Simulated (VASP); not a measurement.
## MnO2 (Pyrolusite): structure and properties in VASP

Wanted: the relaxed cell of MnO2 (Pyrolusite) and its properties. The steps: magnetic order: ferromagnetic, magnetic order: antiferromagnetic within the cell, magnetic order: antiferromagnetic, q = (0, 0, 1/2), magnetic order: antiferromagnetic, q = (1/2, 1/2, 1/2), magnetic order: antiferromagnetic, q = (1/2, 1/2, 0), the orders side by side, full relaxation (r2SCAN + rVV10), second relaxation, density, ELF and potential (r2SCAN + rVV10), band structure (r2SCAN + rVV10), density of states (r2SCAN + rVV10), volume scan with r2SCAN + rVV10, fit for r2SCAN + rVV10 and vibrations at Γ (r2SCAN + rVV10). The start is a cell from a database of measured crystal structures.

Main program and level: VASP 6.6.1; r2SCAN with rVV10, spin-polarised from a ferromagnetic start; plane waves and PAW (Mn_pv, O), in the first sound run; inputs show where later runs differ.

**Measured values to reproduce.**

For MnO2, rutile (bulk crystal), “Local electronic structure of dilute hydrogen in beta-MnO2” (2024, arxiv:2401.02109) quotes earlier work: moment of Mn (ordered Mn moment in helical phase) 2.34 μB [Earlier experimental value quoted in discussion; measurement temperature and sample not …].

**1. Set-up**

The structure is tetragonal, space group P4_2/mnm (No. 136). The conventional cell has a = 4.398 Å, b = 4.398 Å, c = 2.873 Å, α = 90.00°, β = 90.00°, γ = 90.00°. Nearest to Mn lie 6 O at 1.88 to 1.90 Å. O has 3 Mn at 1.88 to 1.90 Å nearest. Farther neighbours and most contacts between anions are not listed.

**2. Magnetic order: ferromagnetic**

The properties of a magnet depend on its order, so a few collinear patterns are compared first on the cell as listed, beginning with all moments parallel. r2SCAN adds the kinetic-energy density, costs more than a GGA and is run with LASPH. LUSE_VDW switches on a nonlocal correlation term for dispersion.

The input, INCAR:

```
SYSTEM = MnO2
PREC = Accurate
ENCUT = 520
EDIFF = 1E-06
NELM = 100
ISMEAR = 0
SIGMA = 0.05
LREAL = .FALSE.
ALGO = Normal
METAGGA = R2SCAN
LUSE_VDW = .TRUE.
IVDW_NL = 2
BPARAM = 11.95
CPARAM = 0.0093
LASPH = .TRUE.
NBANDS = 39
ISPIN = 2
MAGMOM = 4 4 0 0 0 0
LMAXMIX = 4
LORBIT = 11
LWAVE = .FALSE.
LCHARG = .FALSE.
KPAR = 8
ISIF = 2
```

The input, POSCAR:

```
MnO2
1.0
    4.3983000000      0.0000000000      0.0000000000
    0.0000000000      4.3983000000      0.0000000000
    0.0000000000      0.0000000000      2.8730000000
Mn O
2 4
Direct
    0.0000000000      0.0000000000      0.0000000000
    0.5000000000      0.5000000000      0.5000000000
    0.3051500000      0.3051500000      0.0000000000
    0.1948500000      0.8051500000      0.5000000000
    0.6948500000      0.6948500000      0.0000000000
    0.8051500000      0.1948500000      0.5000000000
```

The input, KPOINTS:

```
Automatic mesh
0
Gamma
5 5 8
0 0 0
```

Potentials, in the order of the species: Mn_pv and O (PBE family, release 64).

The run is started by

```
mpirun -np 8 vasp_std
```

Log:

```text
[banner, memory and clock lines left out]
running    8 mpi-ranks, on    1 nodes
 distrk:  each k-point on    1 cores,    8 groups
 distr:  one band on    1 cores,    1 groups

 POSCAR found type information on POSCAR MnO
 POSCAR found :  2 types and       6 ions
|                                                                             |
|           W    W    AA    RRRRR   N    N  II  N    N   GGGG   !!!           |
|           W    W   A  A   R    R  NN   N  II  NN   N  G    G  !!!           |
|           W    W  A    A  R    R  N N  N  II  N N  N  G       !!!           |
|           W WW W  AAAAAA  RRRRR   N  N N  II  N  N N  G  GGG   !            |
|           WW  WW  A    A  R   R   N   NN  II  N   NN  G    G                |
|           W    W  A    A  R    R  N    N  II  N    N   GGGG   !!!           |
|                                                                             |
|     For optimal performance we recommend to set                             |
|       NCORE = 2 up to number-of-cores-per-socket                            |
|     NCORE specifies how many cores store one orbital (NPAR=cpu/NCORE).      |
|     This setting can greatly improve the performance of VASP for DFT.       |
|     The default, NCORE=1 might be grossly inefficient on modern             |
|     multi-core architectures or massively parallel machines. Do your        |
|     Unfortunately you need to use the default for GW and RPA                |
|     calculations (for HF NCORE is supported but not extensively tested      |
|     yet).                                                                   |
|                                                                             |

|                                                                             |
|               ----> ADVICE to this user running VASP <----                  |
|                                                                             |
|     You have switched on vdW-DFT.                                           |
|     This routine was written and supplied by Jiri Klimes. We recommend      |
|     that you carefully read and cite the following publications:            |
|       J. Klimes, D.R. Bowler, A. Michelides                                 |
|          J. Phys.: Cond Matt. 22 022201 (2010)                              |
|       J. Klimes, D.R. Bowler, A. Michelides                                 |
|          Phys. Rev. B. 83, 195131 (2011)                                    |
|     and references therein.                                                 |
|                                                                             |

|                                                                             |
|               ----> ADVICE to this user running VASP <----                  |
|                                                                             |
|     You enforced a specific xc type in the INCAR file but a different       |
|     [... a line on the potential file left out ...]
|     I HOPE YOU KNOW WHAT YOU ARE DOING!                                     |
|                                                                             |

 LDA part: xc-table for (None), standard interpolation
 POSCAR, INCAR and KPOINTS ok, starting setup
 FFT: planning ... GRIDC
 FFT: planning ... GRID_SOFT
 FFT: planning ... GRID
 WAVECAR not read
 entering main loop
       N       E                     dE             d eps       ncg     rms          rms(c)
Total rVV10 correction in eV:      1.2169826    50.7297694
Total rVV10 correction in eV:      1.2169826    50.7297694
Total rVV10 correction in eV:      1.2169826    50.7297694
Total rVV10 correction in eV:      1.2169826    50.7297694
Total rVV10 correction in eV:      1.2169826    50.7297694
Total rVV10 correction in eV:      1.2169826    50.7297694
Total rVV10 correction in eV:      1.2169826    50.7297694
Total rVV10 correction in eV:      1.2169826    50.7297694
DAV:   1     0.612490065122E+03    0.61249E+03   -0.27726E+04  4744   0.159E+03
DAV:   2    -0.346508015080E+02   -0.64714E+03   -0.59367E+03  4793   0.478E+02
DAV:   3    -0.923413130282E+02   -0.57691E+02   -0.56744E+02  5324   0.154E+02
DAV:   4    -0.933097360955E+02   -0.96842E+00   -0.96693E+00  5324   0.213E+01
DAV:   5    -0.933195927268E+02   -0.98566E-02   -0.98556E-02  5205   0.220E+00    0.463E+01
Total rVV10 correction in eV:      1.2517156    50.7297651
Total rVV10 correction in eV:      1.2517156    50.7297651
Total rVV10 correction in eV:      1.2517156    50.7297651
Total rVV10 correction in eV:      1.2517156    50.7297651
Total rVV10 correction in eV:      1.2517156    50.7297651
Total rVV10 correction in eV:      1.2517156    50.7297651
Total rVV10 correction in eV:      1.2517156    50.7297651
Total rVV10 correction in eV:      1.2517156    50.7297651
DAV:   6    -0.676217136334E+02    0.25698E+02   -0.63748E+01  5487   0.933E+01    0.421E+01
Total rVV10 correction in eV:      1.2579002    50.7297667
Total rVV10 correction in eV:      1.2579002    50.7297667
Total rVV10 correction in eV:      1.2579002    50.7297667
Total rVV10 correction in eV:      1.2579002    50.7297667
Total rVV10 correction in eV:      1.2579002    50.7297667
Total rVV10 correction in eV:      1.2579002    50.7297667
Total rVV10 correction in eV:      1.2579002    50.7297667
Total rVV10 correction in eV:      1.2579002    50.7297667
DAV:   7    -0.660113358428E+02    0.16104E+01   -0.46849E+01  5032   0.793E+01    0.206E+01
Total rVV10 correction in eV:      1.2702870    50.7297655
Total rVV10 correction in eV:      1.2702870    50.7297655
Total rVV10 correction in eV:      1.2702870    50.7297655
Total rVV10 correction in eV:      1.2702870    50.7297655
Total rVV10 correction in eV:      1.2702870    50.7297655
Total rVV10 correction in eV:      1.2702870    50.7297655
Total rVV10 correction in eV:      1.2702870    50.7297655
Total rVV10 correction in eV:      1.2702870    50.7297655
DAV:   8    -0.641757384633E+02    0.18356E+01   -0.33988E+00  5279   0.193E+01    0.873E+00
Total rVV10 correction in eV:      1.2827158    50.7297656
Total rVV10 correction in eV:      1.2827158    50.7297656
Total rVV10 correction in eV:      1.2827158    50.7297656
Total rVV10 correction in eV:      1.2827158    50.7297656
Total rVV10 correction in eV:      1.2827158    50.7297656
Total rVV10 correction in eV:      1.2827158    50.7297656
Total rVV10 correction in eV:      1.2827158    50.7297656
Total rVV10 correction in eV:      1.2827158    50.7297656
DAV:   9    -0.640973600259E+02    0.78378E-01   -0.11081E+00  5978   0.118E+01    0.420E+00
Total rVV10 correction in eV:      1.2845608    50.7297658
Total rVV10 correction in eV:      1.2845608    50.7297658
Total rVV10 correction in eV:      1.2845608    50.7297658
Total rVV10 correction in eV:      1.2845608    50.7297658
Total rVV10 correction in eV:      1.2845608    50.7297658
Total rVV10 correction in eV:      1.2845608    50.7297658
Total rVV10 correction in eV:      1.2845608    50.7297658
Total rVV10 correction in eV:      1.2845608    50.7297658
DAV:  10    -0.641261002492E+02   -0.28740E-01   -0.27431E-01  5107   0.359E+00    0.196E+00
Total rVV10 correction in eV:      1.2843209    50.7297658
Total rVV10 correction in eV:      1.2843209    50.7297658
Total rVV10 correction in eV:      1.2843209    50.7297658
Total rVV10 correction in eV:      1.2843209    50.7297658
Total rVV10 correction in eV:      1.2843209    50.7297658
Total rVV10 correction in eV:      1.2843209    50.7297658
Total rVV10 correction in eV:      1.2843209    50.7297658
Total rVV10 correction in eV:      1.2843209    50.7297658
DAV:  11    -0.641143493306E+02    0.11751E-01   -0.36615E-02  6055   0.177E+00    0.749E-01
Total rVV10 correction in eV:      1.2851636    50.7297658
Total rVV10 correction in eV:      1.2851636    50.7297658
Total rVV10 correction in eV:      1.2851636    50.7297658
Total rVV10 correction in eV:      1.2851636    50.7297658
Total rVV10 correction in eV:      1.2851636    50.7297658
Total rVV10 correction in eV:      1.2851636    50.7297658
Total rVV10 correction in eV:      1.2851636    50.7297658
Total rVV10 correction in eV:      1.2851636    50.7297658
DAV:  12    -0.641156922071E+02   -0.13429E-02   -0.55717E-03  5212   0.584E-01    0.275E-01
Total rVV10 correction in eV:      1.2853959    50.7297658
Total rVV10 correction in eV:      1.2853959    50.7297658
Total rVV10 correction in eV:      1.2853959    50.7297658
Total rVV10 correction in eV:      1.2853959    50.7297658
Total rVV10 correction in eV:      1.2853959    50.7297658
Total rVV10 correction in eV:      1.2853959    50.7297658
Total rVV10 correction in eV:      1.2853959    50.7297658
Total rVV10 correction in eV:      1.2853959    50.7297658
DAV:  13    -0.641154808320E+02    0.21138E-03   -0.78808E-04  5436   0.391E-01    0.107E-01
Total rVV10 correction in eV:      1.2857243    50.7297658
Total rVV10 correction in eV:      1.2857243    50.7297658
Total rVV10 correction in eV:      1.2857243    50.7297658
Total rVV10 correction in eV:      1.2857243    50.7297658
Total rVV10 correction in eV:      1.2857243    50.7297658
Total rVV10 correction in eV:      1.2857243    50.7297658
Total rVV10 correction in eV:      1.2857243    50.7297658
Total rVV10 correction in eV:      1.2857243    50.7297658
DAV:  14    -0.641155599604E+02   -0.79128E-04   -0.24899E-04  5282   0.164E-01    0.586E-02
Total rVV10 correction in eV:      1.2858112    50.7297658
Total rVV10 correction in eV:      1.2858112    50.7297658
Total rVV10 correction in eV:      1.2858112    50.7297658
Total rVV10 correction in eV:      1.2858112    50.7297658
Total rVV10 correction in eV:      1.2858112    50.7297658
Total rVV10 correction in eV:      1.2858112    50.7297658
Total rVV10 correction in eV:      1.2858112    50.7297658
Total rVV10 correction in eV:      1.2858112    50.7297658
DAV:  15    -0.641156040540E+02   -0.44094E-04   -0.55364E-05  5478   0.674E-02    0.246E-02
Total rVV10 correction in eV:      1.2857915    50.7297658
Total rVV10 correction in eV:      1.2857915    50.7297658
Total rVV10 correction in eV:      1.2857915    50.7297658
Total rVV10 correction in eV:      1.2857915    50.7297658
Total rVV10 correction in eV:      1.2857915    50.7297658
Total rVV10 correction in eV:      1.2857915    50.7297658
Total rVV10 correction in eV:      1.2857915    50.7297658
Total rVV10 correction in eV:      1.2857915    50.7297658
DAV:  16    -0.641155892092E+02    0.14845E-04   -0.17841E-05  5075   0.332E-02    0.103E-02
Total rVV10 correction in eV:      1.2857896    50.7297658
Total rVV10 correction in eV:      1.2857896    50.7297658
Total rVV10 correction in eV:      1.2857896    50.7297658
Total rVV10 correction in eV:      1.2857896    50.7297658
Total rVV10 correction in eV:      1.2857896    50.7297658
Total rVV10 correction in eV:      1.2857896    50.7297658
Total rVV10 correction in eV:      1.2857896    50.7297658
Total rVV10 correction in eV:      1.2857896    50.7297658
DAV:  17    -0.641155794445E+02    0.97647E-05   -0.13005E-06  3508   0.132E-02    0.309E-03
Total rVV10 correction in eV:      1.2857877    50.7297658
Total rVV10 correction in eV:      1.2857877    50.7297658
Total rVV10 correction in eV:      1.2857877    50.7297658
Total rVV10 correction in eV:      1.2857877    50.7297658
Total rVV10 correction in eV:      1.2857877    50.7297658
Total rVV10 correction in eV:      1.2857877    50.7297658
Total rVV10 correction in eV:      1.2857877    50.7297658
Total rVV10 correction in eV:      1.2857877    50.7297658
DAV:  18    -0.641155791489E+02    0.29560E-06   -0.39087E-07  3012   0.666E-03
Total rVV10 correction in eV:      1.2857920    50.7297658
Total rVV10 correction in eV:      1.2857920    50.7297658
Total rVV10 correction in eV:      1.2857920    50.7297658
Total rVV10 correction in eV:      1.2857920    50.7297658
Total rVV10 correction in eV:      1.2857920    50.7297658
Total rVV10 correction in eV:      1.2857920    50.7297658
Total rVV10 correction in eV:      1.2857920    50.7297658
Total rVV10 correction in eV:      1.2857920    50.7297658
Total rVV10 correction in eV:      1.2857891    50.7297658
Total rVV10 correction in eV:      1.2857891    50.7297658
Total rVV10 correction in eV:      1.2857891    50.7297658
Total rVV10 correction in eV:      1.2857891    50.7297658
Total rVV10 correction in eV:      1.2857891    50.7297658
Total rVV10 correction in eV:      1.2857891    50.7297658
Total rVV10 correction in eV:      1.2857891    50.7297658
Total rVV10 correction in eV:      1.2857891    50.7297658
   1 F= -.64115579E+02 E0= -.64115565E+02  d E =-.282908E-04  mag=     6.0004
```

Elapsed: 88 s, on 8 MPI ranks of Intel Xeon Platinum 8488C (Sapphire Rapids), shared host; peak memory 3.2 GiB; 10 min of CPU time.

Lines that name or quote the potential files are left out of all logs, and their timing lines are given in words.

(Part 1 of 16 ends here.)

[Lines on the potential files, build, host, timing and source positions are cut from VASP's logs without a mark.]

[Logs are printed without paths, hosts, clocks, repeated set-up lines and the standing remarks that a program may print on its own settings, such as how far it seeks lower states.]

[Hosts, paths, dates, database ids (printed as entryN), source tags and the programs' standing remarks are cut or masked in the printed files.]

[A measured line is paired with the nearest computed mode of its activity, which favours agreement.]

[In band tables of VASP the shares of atoms and orbitals are scaled to a sum of 1 inside the atoms' spheres.]
